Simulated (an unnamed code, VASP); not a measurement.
# Cross-check of ZrO2 (Cubic zirconia) between VASP and the unnamed code, part 3 of 3

One calculation is typed for both programs; each brings its own data sets. How far apart do they land? The cell is taken from a series of runs on this material, whose earlier steps may have relaxed, scaled, displaced or heated it; both programs get it as it stands.

VASP 6.6.1 and the unnamed code.

So far: The structure; the unnamed code: zone-centre phonons, LDA; VASP: zone-centre phonons, LDA.

## Step 3: VASP: zone-centre phonons, LDA (continued)

Level of this step: LDA; plane waves and PAW (O, Zr_sv) (VASP).

Numbers of over 12 decimals in the logs are rounded to 6 here.

Parts of OUTCAR (step 3):

```text
ion  position               nearest neighbor table
   1  0.250  0.250  0.250-   3 2.19   3 2.19   3 2.19   3 2.19
   2  0.750  0.750  0.750-   3 2.19   3 2.19   3 2.19   3 2.19
   3  0.000  0.000  0.000-   2 2.19   2 2.19   2 2.19   1 2.19   1 2.19   1 2.19   2 2.19   1 2.19

  LATTYP: Found a body centered tetragonal cell.
 ALAT       =     3.5427050998
 C/A-ratio  =     1.4472001121

 Subroutine GETGRP returns: Found 16 space group operations
 (whereof 16 operations were pure point group operations)

The static configuration has the point symmetry D_4h.

 Found     59 irreducible k-points:

   k-points           NKPTS =     59   k-points in BZ     NKDIM =     59   number of bands    NBANDS=     18

   dimension x,y,z NGX =    30 NGY =   30 NGZ =   28
   dimension x,y,z NGXF=    60 NGYF=   60 NGZF=   56

   ENCUT  =  600.0 eV  44.10 Ry    6.64 a.u.   7.16  7.16  7.08*2*pi/ulx,y,z

   NELECT =      24.0000    total number of electrons

 k-points in reciprocal lattice and weights: Automatic mesh
   0.00000000  0.00000000  0.00000000       0.002
   0.12500000  0.00000000  0.00000000       0.016
   0.25000000  0.00000000  0.00000000       0.016
   0.37500000  0.00000000  0.00000000       0.016
   0.50000000  0.00000000  0.00000000       0.008
   0.12500000  0.12500000  0.00000000       0.004
   0.25000000  0.12500000  0.00000000       0.016
   0.37500000  0.12500000  0.00000000       0.016
   0.50000000  0.12500000  0.00000000       0.016
[...]
-0.37500000  0.12500000  0.50000000       0.008
  -0.25000000  0.25000000  0.50000000       0.004

 average (electrostatic) potential at core
       1 -67.4122       2 -67.4122       3 -75.2785

  Total        0.1046012      0.1046012     -1.9876508      0.0000000     -0.0000000     -0.0000000
  in kB        5.2088697      5.2088697    -98.9799162      0.0000000     -0.0000000     -0.0000000
  external PRESSURE =     -29.5207256 kB  Pullay stress =       0.0000000 kB

  energy-cutoff  :      600.00
  volume of cell :       32.17
      direct lattice vectors                 reciprocal lattice vectors
     0.000000000  2.505070800  2.563501609    -0.199595157  0.199595157  0.195045713
     2.505070800  0.000000000  2.563501609     0.199595157 -0.199595157  0.195045713
     2.505070800  2.505070800  0.000000000     0.199595157  0.199595157 -0.195045713

 POSITION                                       TOTAL-FORCE (eV/Angst)
 -----------------------------------------------------------------------------------
      1.25254      1.25254      1.28175         0.000000      0.000000      0.000000
      3.75761      3.75761      3.84525        -0.000000     -0.000000     -0.000000
      0.00000      0.00000      0.00000        -0.000000     -0.000000      0.000000
 -----------------------------------------------------------------------------------
    total drift:                                0.000000     -0.000000      0.000000

 MACROSCOPIC STATIC DIELECTRIC TENSOR (including local field effects in DFT)
 ------------------------------------------------------
           5.782022     0.000000     0.000000
           0.000000     5.782022    -0.000000
          -0.000000    -0.000000     5.945370
 ------------------------------------------------------

 PIEZOELECTRIC TENSOR (including local field effects)  for field in x, y, z        (C/m^2)
          XX          YY          ZZ          XY          YZ          ZX
  --------------------------------------------------------------------------------
  x     0.00000     0.00000     0.00000     0.00000     0.00000     0.00000
  y     0.00000     0.00000     0.00000     0.00000     0.00000     0.00000
  z     0.00000     0.00000     0.00000     0.00000     0.00000     0.00000

 BORN EFFECTIVE CHARGES (including local field effects) (in |e|, cummulative output)
 ---------------------------------------------------------------------------------
 ion    1
    1    -2.84488     0.00000     0.00000
    2     0.00000    -2.84488     0.00000
    3     0.00000     0.00000    -2.92222
 ion    2
    1    -2.84488     0.00000     0.00000
    2     0.00000    -2.84488     0.00000
    3     0.00000     0.00000    -2.92222
 ion    3
    1     5.68977     0.00000     0.00000
    2     0.00000     5.68977     0.00000
    3     0.00000     0.00000     5.84445

 Eigenvectors and eigenvalues of the dynamical matrix
 ----------------------------------------------------

   1 f  =   17.489875 THz   109.892126 2PiTHz  583.399433 cm-1    72.332278 meV
             X         Y         Z           dx          dy          dz
      1.252535  1.252535  1.281751     0.705458    0.048260    0.000000
      3.757606  3.757606  3.845252    -0.705458   -0.048260   -0.000000
      0.000000  0.000000  0.000000    -0.000000   -0.000000    0.000000

   2 f  =   17.489875 THz   109.892126 2PiTHz  583.399433 cm-1    72.332278 meV
             X         Y         Z           dx          dy          dz
      1.252535  1.252535  1.281751    -0.048260    0.705458    0.000000
      3.757606  3.757606  3.845252     0.048260   -0.705458   -0.000000
      0.000000  0.000000  0.000000     0.000000   -0.000000    0.000000

   3 f  =   16.359805 THz   102.791685 2PiTHz  545.704350 cm-1    67.658686 meV
             X         Y         Z           dx          dy          dz
      1.252535  1.252535  1.281751    -0.000000    0.000000   -0.707107
      3.757606  3.757606  3.845252     0.000000   -0.000000    0.707107
      0.000000  0.000000  0.000000     0.000000   -0.000000   -0.000000

   4 f  =    7.598704 THz    47.744067 2PiTHz  253.465492 cm-1    31.425702 meV
             X         Y         Z           dx          dy          dz
      1.252535  1.252535  1.281751    -0.048863   -0.606252   -0.000000
      3.757606  3.757606  3.845252    -0.048863   -0.606252   -0.000000
      0.000000  0.000000  0.000000     0.040976    0.508393    0.000000

   5 f  =    7.598704 THz    47.744067 2PiTHz  253.465492 cm-1    31.425702 meV
             X         Y         Z           dx          dy          dz
      1.252535  1.252535  1.281751     0.606252   -0.048863   -0.000000
      3.757606  3.757606  3.845252     0.606252   -0.048863   -0.000000
      0.000000  0.000000  0.000000    -0.508393    0.040976    0.000000

   6 f  =    7.550724 THz    47.442598 2PiTHz  251.865043 cm-1    31.227271 meV
             X         Y         Z           dx          dy          dz
      1.252535  1.252535  1.281751    -0.000000    0.000000   -0.608312
      3.757606  3.757606  3.845252    -0.000000    0.000000   -0.608312
      0.000000  0.000000  0.000000     0.000000   -0.000000    0.509816

   7 f/i=    0.001921 THz     0.012067 2PiTHz    0.064062 cm-1     0.007943 meV
             X         Y         Z           dx          dy          dz
      1.252535  1.252535  1.281751     0.000000   -0.000000    0.360495
      3.757606  3.757606  3.845252     0.000000   -0.000000    0.360495
      0.000000  0.000000  0.000000     0.000000   -0.000000    0.860283

   8 f/i=    0.003919 THz     0.024625 2PiTHz    0.130728 cm-1     0.016208 meV
             X         Y         Z           dx          dy          dz
      1.252535  1.252535  1.281751     0.024988   -0.359787   -0.000000
      3.757606  3.757606  3.845252     0.024988   -0.359787   -0.000000
      0.000000  0.000000  0.000000     0.059596   -0.858083   -0.000000

   9 f/i=    0.003919 THz     0.024625 2PiTHz    0.130728 cm-1     0.016208 meV
             X         Y         Z           dx          dy          dz
      1.252535  1.252535  1.281751    -0.359787   -0.024988   -0.000000
      3.757606  3.757606  3.845252    -0.359787   -0.024988   -0.000000
      0.000000  0.000000  0.000000    -0.858083   -0.059596   -0.000000

 MACROSCOPIC STATIC DIELECTRIC TENSOR IONIC CONTRIBUTION
 ------------------------------------------------------
          32.500795     0.000000     0.000000
           0.000000    32.500795    -0.000000
           0.000000    -0.000000    34.745979
 ------------------------------------------------------

 ELASTIC MODULI CONTR FROM IONIC RELAXATION (kBar)
 Direction    XX          YY          ZZ          XY          YZ          ZX
 --------------------------------------------------------------------------------
 XX           0.0000      0.0000      0.0000      0.0000      0.0000      0.0000
 YY           0.0000      0.0000      0.0000      0.0000      0.0000      0.0000
 ZZ           0.0000      0.0000      0.0000      0.0000      0.0000      0.0000
 XY           0.0000      0.0000      0.0000   -282.5953      0.0000     -0.0000
 YZ           0.0000      0.0000      0.0000      0.0000   -292.5247      0.0000
 ZX           0.0000      0.0000      0.0000     -0.0000      0.0000   -276.9830
 --------------------------------------------------------------------------------

 PIEZOELECTRIC TENSOR IONIC CONTR  for field in x, y, z        (C/m^2)
          XX          YY          ZZ          XY          YZ          ZX
  --------------------------------------------------------------------------------
  x     0.00000     0.00000     0.00000    -0.00000     0.00000    -0.00000
  y     0.00000     0.00000     0.00000     0.00000    -0.00000     0.00000
  z     0.00000     0.00000     0.00000     0.00000     0.00000    -0.00000
```

The gap is read on the k-mesh alone, so it is an upper bound where the band edges lie off the mesh.

## Step 4: Differences

Known differences besides the potentials themselves: the two LDA forms differ slightly; fixed occupations in the unnamed code, narrow Gaussian smearing in VASP; the cutoff is 420 eV in the unnamed code and 600 eV in VASP; VASP's log shows a relativistic correction to its local exchange, the unnamed code's none. Total energies have different zeros and are not compared.

Compared:

```tsv
quantity	unnamed code	VASP	difference
ε∞ xx	5.77	5.78	-0.23 %
ε∞ yy	5.77	5.78	-0.23 %
ε∞ zz	5.93	5.95	-0.24 %
Born charge of O1 (mean of the diagonal) (e)	-2.87	-2.87	0.00
Born charge of Zr3 (mean of the diagonal) (e)	5.74	5.74	0.00
optical mode 1 (cm⁻¹)	244.8	251.9	-2.82 %
optical mode 2 to 3 (cm⁻¹)	247.0	253.5	-2.54 %
optical mode 4 (cm⁻¹)	542.8	545.7	-0.52 %
optical mode 5 to 6 (cm⁻¹)	580.7	583.4	-0.46 %
```

Modes are paired by rising frequency, not by their patterns, so a pair may set unlike modes beside each other; they are those without the splitting of longitudinal modes.

## Step 5: Summary of results

- r.m.s. difference of the optical zone-centre modes, each program's sorted by frequency (zone-centre phonons, LDA): 5.1 cm⁻¹
- difference in optical mode 1 (zone-centre phonons, LDA): -2.8 %

The r.m.s. difference of the optical zone-centre modes, each program's sorted by frequency is 5.1 cm⁻¹ (zone-centre phonons, LDA). Among the rows given in per cent, the largest difference of the zone-centre phonons, LDA pair is in optical mode 1, -2.8 %. How closely two codes agree says nothing of how well the functional describes the real material.

Run times and hardware (LDA, ZrO2, 3 atoms, k-mesh 8×8×8), on shared hosts:

| program | run | cutoff | hardware | wall time |
| --- | --- | --- | --- | --- |
| VASP | DFPT phonons and dielectric response | 600 eV | 2 MPI ranks of Intel Xeon Platinum 8259CL at 2.50GHz (Skylake/Cascade Lake) | not given |
| unnamed code | DFPT phonons | 420 eV | 4 threads of Intel Xeon at 2.50GHz (Skylake/Cascade Lake) | 65 s |

[Lines on the potential files, build, host, timing and source positions are cut from VASP's logs without a mark.]

[Logs are printed without paths, hosts, clocks, repeated set-up lines and the standing remarks that a program may print on its own settings, such as how far it seeks lower states.]

[Hosts, paths, dates, database ids (printed as entryN), source tags and the programs' standing remarks are cut or masked in the printed files.]

[VASP runs that did not converge can be left out without a line of their own.]
